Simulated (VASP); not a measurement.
# MoS2: band edges, masses and strain, part 6 of 10

Wanted: where the band edges of MoS2 lie, how heavy the carriers are and how strain moves the gap. The start is a cell from a database of measured crystal structures.

VASP 6.6.1, plane waves and PAW; the level of theory is named at each step.

So far, least gap on mesh and path (eV): step 3 (bands on a dense mesh, PBEsol) 0.884; step 5 (bands with spin-orbit coupling, PBEsol, spin-orbit coupling) 0.854; step 8 (bands on the mesh of the strain series, PBEsol) 0.883; step 10 (bands of the strained cell, strain hydrostatic -0.5 %, PBEsol) 0.860.

## 12. Bands of the strained cell, strain hydrostatic 0.5 %

Level of this step: PBEsol; plane waves and PAW (Mo_sv, S) (VASP).

Input file INCAR:

```
SYSTEM = MoS2
PREC = Accurate
ENCUT = 400
EDIFF = 1E-06
NELM = 100
ISMEAR = 0
SIGMA = 0.02
LREAL = .FALSE.
ALGO = Normal
GGA = PS
NBANDS = 26
LASPH = .TRUE.
LORBIT = 11
LWAVE = .FALSE.
LCHARG = .FALSE.
KPAR = 4
ISIF = 2
```

Input file POSCAR:

```
MoS2
1.0
    1.5878999397      0.9167744580      6.1807500000
   -1.5878999397      0.9167744580      6.1807500000
    0.0000000000     -1.8335489159      6.1807500000
Mo S
1 2
Direct
    0.0000983577      0.0000983577      0.0000983577
    0.2500345212      0.2500345212      0.2500345212
    0.4168671211      0.4168671211      0.4168671211
```

Input file KPOINTS:

```
Automatic mesh
0
Gamma
10 10 10
0 0 0
```

Input file KPOINTS_OPT:

```
Line mode
16
Line-mode
Reciprocal
  0.00000000   0.00000000   0.00000000 GAMMA
  0.50000000   0.00000000   0.00000000 L

  0.50000000   0.00000000   0.00000000 L
  0.50000000   0.18133401  -0.18133401 B1

  0.81866599   0.50000000   0.18133401 B
  0.50000000   0.50000000   0.50000000 Z

  0.50000000   0.50000000   0.50000000 Z
  0.00000000   0.00000000   0.00000000 GAMMA

  0.00000000   0.00000000   0.00000000 GAMMA
  0.34066700   0.00000000  -0.34066700 X

  0.65933300   0.34066700   0.00000000 Q
  0.50000000   0.50000000   0.00000000 F

  0.50000000   0.50000000   0.00000000 F
  0.65933300   0.65933300   0.18133401 P1

  0.65933300   0.65933300   0.18133401 P1
  0.50000000   0.50000000   0.50000000 Z

  0.50000000   0.00000000   0.00000000 L
  0.81866599   0.34066700   0.34066700 P
```

The projector-augmented-wave data sets are Mo_sv and S (PBE family, release 64).

The run is started by

```console
$ mpirun -np 4 vasp_std
```

The program printed:

```text
[... set-up lines as in an earlier step ...]
 entering main loop
       N       E                     dE             d eps       ncg     rms          rms(c)
DAV:   1     0.145249631477E+03    0.14525E+03   -0.11252E+04  6144   0.774E+02
DAV:   2    -0.196562715757E+02   -0.16491E+03   -0.15929E+03  7344   0.235E+02
DAV:   3    -0.248769635784E+02   -0.52207E+01   -0.51845E+01  7412   0.393E+01
DAV:   4    -0.249214271544E+02   -0.44464E-01   -0.44444E-01  7340   0.399E+00
[...]
DAV:  12    -0.234387684863E+02    0.15491E-04   -0.46314E-05  6596   0.330E-02    0.288E-02
DAV:  13    -0.234387754285E+02   -0.69422E-05   -0.68936E-06  6512   0.127E-02    0.627E-03
DAV:  14    -0.234387754683E+02   -0.39796E-07   -0.52629E-07  5700   0.360E-03
   1 F= -.23438775E+02 E0= -.23438775E+02  d E =-.563771E-57
 Start KPOINTS_OPT (optional k-point list driver)
k-point batch [1-116\144]
       N       E                     dE             ncg
DAV:   1    -0.963944905514E+04   -0.83142E+05     6296
DAV:   2    -0.282535168641E+05   -0.18614E+05     7400
DAV:   3    -0.288153145819E+05   -0.56180E+03     7310
DAV:   4    -0.288200864841E+05   -0.47719E+01     7278
DAV:   5    -0.288201497373E+05   -0.63253E-01     7290
DAV:   6    -0.288201509212E+05   -0.11839E-02     7344
DAV:   7    -0.288201509479E+05   -0.26699E-04     7306
DAV:   8    -0.288201509485E+05   -0.57994E-06     5292
k-point batch [117-144\144]
       N       E                     dE             ncg
DAV:   1     0.518044330521E+05   -0.21516E+05     1520
DAV:   2     0.473296833417E+05   -0.44747E+04     1810
DAV:   3     0.471966061931E+05   -0.13308E+03     1848
DAV:   4     0.471954975866E+05   -0.11086E+01     1758
DAV:   5     0.471954832632E+05   -0.14323E-01     1818
DAV:   6     0.471954829983E+05   -0.26492E-03     1782
DAV:   7     0.471954829923E+05   -0.59112E-05     1808
DAV:   8     0.471954829922E+05   -0.12579E-06     1332
```

Elapsed: 59 s, on 4 MPI ranks of Intel Xeon 6975P-C (Granite Rapids), shared host; peak memory 1.4 GiB; 3.9 min of CPU time.

OUTCAR, selected parts (step 12):

```text
  Total       -1.0044784     -1.0044784     -0.0404210      0.0000000     -0.0000000      0.0000000
  in kB      -29.8107652    -29.8107652     -1.1996099      0.0000000     -0.0000000      0.0000000
  external PRESSURE =     -20.2737135 kB  Pullay stress =       0.0000000 kB

 POSITION                                       TOTAL-FORCE (eV/Angst)
 -----------------------------------------------------------------------------------
      0.00000      0.00000      0.00182         0.000000      0.000000      0.001037
      0.00000      0.00000      4.63620         0.000000     -0.000000     -0.000171
      0.00000      0.00000      7.72965         0.000000     -0.000000     -0.000866
 -----------------------------------------------------------------------------------
    total drift:                                0.000000      0.000000      0.000013

  FREE ENERGIE OF THE ION-ELECTRON SYSTEM (eV)
  ---------------------------------------------------
  free  energy   TOTEN  =       -23.4387754683 eV

  energy  without entropy=      -23.4387754683  energy(sigma->0) =      -23.43877547

[... 2 parts as in an earlier step ...]

[... 1 further part left out ...]
[key lines of the parts left out:]
E-fermi :   7.5976
```

The run ends at a pressure of -2.03 GPa, with forces up to 0.0010 eV/Å.

## 13. Strained cell, atoms relaxed, strain along x -0.5 %

Changes to INCAR since step 12:

```diff
@@ -10,3 +10,3 @@
 GGA = PS
-NBANDS = 26
+NBANDS = 19
 LASPH = .TRUE.
@@ -16,2 +16,5 @@
 KPAR = 4
+IBRION = 2
+NSW = 30
 ISIF = 2
+EDIFFG = -0.003
```

Input file POSCAR:

```
MoS2
1.0
    1.5720999403      0.9122133910      6.1500000000
   -1.5720999403      0.9122133910      6.1500000000
    0.0000000000     -1.8244267820      6.1500000000
Mo S
1 2
Direct
    0.0000969778      0.0000969778      0.0000969778
    0.2493547625      0.2493547625      0.2493547625
    0.4175482597      0.4175482597      0.4175482597
```

KPOINTS is that of step 12.

The run is started by

```console
$ mpirun -np 4 vasp_std
```

The program printed:

```text
[... set-up lines as in an earlier step ...]
 entering main loop
       N       E                     dE             d eps       ncg     rms          rms(c)
DAV:   1     0.147719316935E+03    0.14772E+03   -0.11878E+04 11100   0.106E+03
DAV:   2    -0.192998062220E+02   -0.16702E+03   -0.16317E+03 13460   0.290E+02
DAV:   3    -0.248364193959E+02   -0.55366E+01   -0.54954E+01 13146   0.500E+01
DAV:   4    -0.248941117017E+02   -0.57692E-01   -0.57666E-01 13444   0.544E+00
[...]
DAV:  12    -0.234458018452E+02    0.17784E-04   -0.78733E-05 12308   0.585E-02    0.229E-02
DAV:  13    -0.234458113910E+02   -0.95458E-05   -0.16707E-05 11808   0.236E-02    0.796E-03
DAV:  14    -0.234458114371E+02   -0.46125E-07   -0.10735E-06  7865   0.655E-03
   1 F= -.23445811E+02 E0= -.23445811E+02  d E =-.234458E+02
[... from here on, the cycles between the ionic steps are left out ...]
   2 F= -.23445964E+02 E0= -.23445964E+02  d E =-.152694E-03
   3 F= -.23445965E+02 E0= -.23445965E+02  d E =-.153592E-03
   4 F= -.23445965E+02 E0= -.23445965E+02  d E =-.153532E-03
   5 F= -.23445971E+02 E0= -.23445971E+02  d E =-.578600E-05
   6 F= -.23445971E+02 E0= -.23445971E+02  d E =-.630345E-05
[...]
reached required accuracy - stopping structural energy minimisation
```

Run time: 2 min. Hardware: 4 MPI ranks; peak memory 1.6 GiB.

OUTCAR, selected parts (step 13):

```text
  Total       -0.1536691     -0.4378231      0.0435963      0.0000000      0.0048024      0.0000000
  in kB       -4.6525827    -13.2558098      1.3199504      0.0000000      0.1454008      0.0000000
  external PRESSURE =      -5.5294807 kB  Pullay stress =       0.0000000 kB

 POSITION                                       TOTAL-FORCE (eV/Angst)
 -----------------------------------------------------------------------------------
      0.00000     -1.82331      6.15178         0.000000     -0.001244      0.000371
      0.00000     -0.00051      4.59797         0.000000      0.000859     -0.000076
      0.00000     -0.00060      7.70640         0.000000      0.000385     -0.000295
 -----------------------------------------------------------------------------------
    total drift:                               -0.000000     -0.000212      0.000098

  FREE ENERGIE OF THE ION-ELECTRON SYSTEM (eV)
  ---------------------------------------------------
  free  energy   TOTEN  =       -23.4459712724 eV

  energy  without entropy=      -23.4459712724  energy(sigma->0) =      -23.44597127

[... 1 part as in an earlier step ...]

[... 3 further parts left out ...]
[key lines of the parts left out:]
E-fermi :   7.9012
```

The run keeps the 2 symmetry operations of its start, so it cannot find a distortion of lower symmetry.

Hardly anything moved in the relaxation; the energy changed by under 0.2 meV an atom.

## 14. Bands of the strained cell, strain along x -0.5 %

Changes to INCAR since step 13:

```diff
@@ -10,3 +10,3 @@
 GGA = PS
-NBANDS = 19
+NBANDS = 26
 LASPH = .TRUE.
@@ -16,5 +16,2 @@
 KPAR = 4
-IBRION = 2
-NSW = 30
 ISIF = 2
-EDIFFG = -0.003
```

Input file POSCAR:

```
MoS2
1.0
    1.5720999403      0.9122133910      6.1500000000
   -1.5720999403      0.9122133910      6.1500000000
    0.0000000000     -1.8244267820      6.1500000000
Mo S
1 2
Direct
    0.0003000902      0.0003000902      0.9996891246
    0.2491186194      0.2491186194      0.2494004047
    0.4175812904      0.4175812904      0.4179104708
```

KPOINTS is that of step 13.

Input file KPOINTS_OPT:

```
Line mode
16
Line-mode
Reciprocal
  0.00000000   0.00000000   0.00000000 GAMMA
 -0.50000000  -0.50000000   0.00000000 Y

 -0.50000000  -0.50000000   0.00000000 Y
 -0.34066700  -0.34066700   0.18133401 F

 -0.34066700  -0.34066700   0.18133401 F
  0.00000000   0.00000000   0.50000000 L

  0.00000000   0.00000000   0.50000000 L
 -0.18201895   0.18201895   0.50000000 I

  0.18201895   0.81798105   0.50000000 I1
  0.50000000   0.50000000   0.50000000 Z

  0.50000000   0.50000000   0.50000000 Z
  0.34066700   0.34066700   0.81866599 F1

 -0.50000000  -0.50000000   0.00000000 Y
 -0.66023740  -0.33976260   0.00000000 X1

 -0.33976260   0.33976260   0.00000000 X
  0.00000000   0.00000000   0.00000000 GAMMA

  0.00000000   0.00000000   0.00000000 GAMMA
 -0.50000000   0.00000000   0.00000000 N

  0.00000000   0.50000000   0.50000000 M
  0.00000000   0.00000000   0.00000000 GAMMA
```

The run is started by

```console
$ mpirun -np 4 vasp_std
```

The program printed:

```text
[... set-up lines as in an earlier step ...]
 entering main loop
       N       E                     dE             d eps       ncg     rms          rms(c)
DAV:   1     0.145462035817E+03    0.14546E+03   -0.11255E+04 15016   0.777E+02
DAV:   2    -0.196352879970E+02   -0.16510E+03   -0.15925E+03 17748   0.236E+02
DAV:   3    -0.248533300516E+02   -0.52180E+01   -0.51806E+01 18126   0.394E+01
DAV:   4    -0.248965146217E+02   -0.43185E-01   -0.43166E-01 17862   0.395E+00
[...]
DAV:  12    -0.234459654278E+02    0.16244E-04   -0.43977E-05 15906   0.322E-02    0.306E-02
DAV:  13    -0.234459712015E+02   -0.57737E-05   -0.62755E-06 15816   0.123E-02    0.661E-03
DAV:  14    -0.234459712293E+02   -0.27815E-07   -0.56503E-07 13452   0.381E-03
   1 F= -.23445971E+02 E0= -.23445971E+02  d E =-.426184E-21
 Start KPOINTS_OPT (optional k-point list driver)
k-point batch [1-160\160]
       N       E                     dE             ncg
DAV:   1    -0.882967864595E+04   -0.11795E+06     8640
DAV:   2    -0.345910441232E+05   -0.25761E+05    10198
DAV:   3    -0.353577718683E+05   -0.76673E+03    10066
DAV:   4    -0.353639767342E+05   -0.62049E+01    10156
DAV:   5    -0.353640546426E+05   -0.77908E-01    10202
DAV:   6    -0.353640560241E+05   -0.13815E-02    10220
DAV:   7    -0.353640560537E+05   -0.29556E-04    10064
DAV:   8    -0.353640560543E+05   -0.65596E-06     7496
```

It took 1.7 min on 4 MPI ranks; peak memory 2.1 GiB.

From OUTCAR (step 14):

```text
  Total       -0.1542175     -0.4371738      0.0464630      0.0000000      0.0047582      0.0000000
  in kB       -4.6691881    -13.2361520      1.4067431      0.0000000      0.1440630      0.0000000
  external PRESSURE =      -5.4995323 kB  Pullay stress =       0.0000000 kB

 POSITION                                       TOTAL-FORCE (eV/Angst)
 -----------------------------------------------------------------------------------
      0.00000     -1.82331      6.15178         0.000000     -0.000796      0.000395
      0.00000     -0.00051      4.59797         0.000000      0.000622      0.000285
      0.00000     -0.00060      7.70640         0.000000      0.000173     -0.000680
 -----------------------------------------------------------------------------------
    total drift:                               -0.000000     -0.000007      0.000080

  FREE ENERGIE OF THE ION-ELECTRON SYSTEM (eV)
  ---------------------------------------------------
  free  energy   TOTEN  =       -23.4459712293 eV

  energy  without entropy=      -23.4459712293  energy(sigma->0) =      -23.44597123

[... 1 part as in an earlier step ...]

[... 2 further parts left out ...]
[key lines of the parts left out:]
E-fermi :   7.7228
```

The run ends at a pressure of -0.55 GPa, with forces up to 8.9e-4 eV/Å.

## 15. Strained cell, atoms relaxed, strain along x 0.5 %

Changes to INCAR since step 14:

```diff
@@ -10,3 +10,3 @@
 GGA = PS
-NBANDS = 26
+NBANDS = 19
 LASPH = .TRUE.
@@ -16,2 +16,5 @@
 KPAR = 4
+IBRION = 2
+NSW = 30
 ISIF = 2
+EDIFFG = -0.003
```

Input file POSCAR:

```
MoS2
1.0
    1.5878999397      0.9122133910      6.1500000000
   -1.5878999397      0.9122133910      6.1500000000
    0.0000000000     -1.8244267820      6.1500000000
Mo S
1 2
Direct
    0.0000969778      0.0000969778      0.0000969778
    0.2493547625      0.2493547625      0.2493547625
    0.4175482597      0.4175482597      0.4175482597
```

KPOINTS is that of step 14.

The run is started by

```console
$ mpirun -np 4 vasp_std
```

The program printed:

```text
[... set-up lines as in an earlier step ...]
 entering main loop
       N       E                     dE             d eps       ncg     rms          rms(c)
DAV:   1     0.148982118047E+03    0.14898E+03   -0.11843E+04 11028   0.106E+03
DAV:   2    -0.192812508539E+02   -0.16826E+03   -0.16448E+03 13605   0.291E+02
DAV:   3    -0.248529464944E+02   -0.55717E+01   -0.55263E+01 13018   0.500E+01
DAV:   4    -0.249143703241E+02   -0.61424E-01   -0.61391E-01 13525   0.558E+00
[...]
DAV:  12    -0.234416270736E+02    0.20871E-04   -0.90322E-05 12264   0.629E-02    0.263E-02
DAV:  13    -0.234416373073E+02   -0.10234E-04   -0.19097E-05 11793   0.254E-02    0.869E-03
DAV:  14    -0.234416373608E+02   -0.53525E-07   -0.12313E-06  7920   0.698E-03
   1 F= -.23441637E+02 E0= -.23441637E+02  d E =-.234416E+02
[... from here on, the cycles between the ionic steps are left out ...]
   2 F= -.23441789E+02 E0= -.23441789E+02  d E =-.151810E-03
   3 F= -.23441789E+02 E0= -.23441789E+02  d E =-.152034E-03
   4 F= -.23441789E+02 E0= -.23441789E+02  d E =-.151959E-03
   5 F= -.23441795E+02 E0= -.23441795E+02  d E =-.549840E-05
   6 F= -.23441795E+02 E0= -.23441795E+02  d E =-.600113E-05
[...]
reached required accuracy - stopping structural energy minimisation
```

Run time: 2.2 min. Hardware: 4 MPI ranks; peak memory 1.6 GiB.

OUTCAR, selected parts (step 15):

```text
  Total       -0.8933694     -0.6212925      0.0207959      0.0000000     -0.0046273      0.0000000
  in kB      -26.7790837    -18.6234750      0.6233664      0.0000000     -0.1387057      0.0000000
  external PRESSURE =     -14.9263975 kB  Pullay stress =       0.0000000 kB

 POSITION                                       TOTAL-FORCE (eV/Angst)
 -----------------------------------------------------------------------------------
      0.00000      1.82332     12.30180         0.000000      0.001114      0.000071
      0.00000      0.00051      4.60319         0.000000     -0.000780     -0.000060
      0.00000      0.00060      7.70115         0.000000     -0.000334     -0.000011
 -----------------------------------------------------------------------------------
    total drift:                               -0.000000      0.000202      0.000071

  FREE ENERGIE OF THE ION-ELECTRON SYSTEM (eV)
  ---------------------------------------------------
  free  energy   TOTEN  =       -23.4417953208 eV

  energy  without entropy=      -23.4417953208  energy(sigma->0) =      -23.44179532

[... 2 parts as in an earlier step ...]

[... 2 further parts left out ...]
[key lines of the parts left out:]
E-fermi :   7.7352
```

No atom moved by 0.005 Å in the relaxation.

(Part 6 of 10 ends here.)

[Lines on the potential files, build, host, timing and source positions are cut from VASP's logs without a mark.]

[Logs are printed without paths, hosts, clocks, repeated set-up lines and the standing remarks that a program may print on its own settings, such as how far it seeks lower states.]

[Hosts, paths, dates, database ids (printed as entryN), source tags and the programs' standing remarks are cut or masked in the printed files.]

[In band tables of VASP the shares of atoms and orbitals are scaled to a sum of 1 inside the atoms' spheres.]
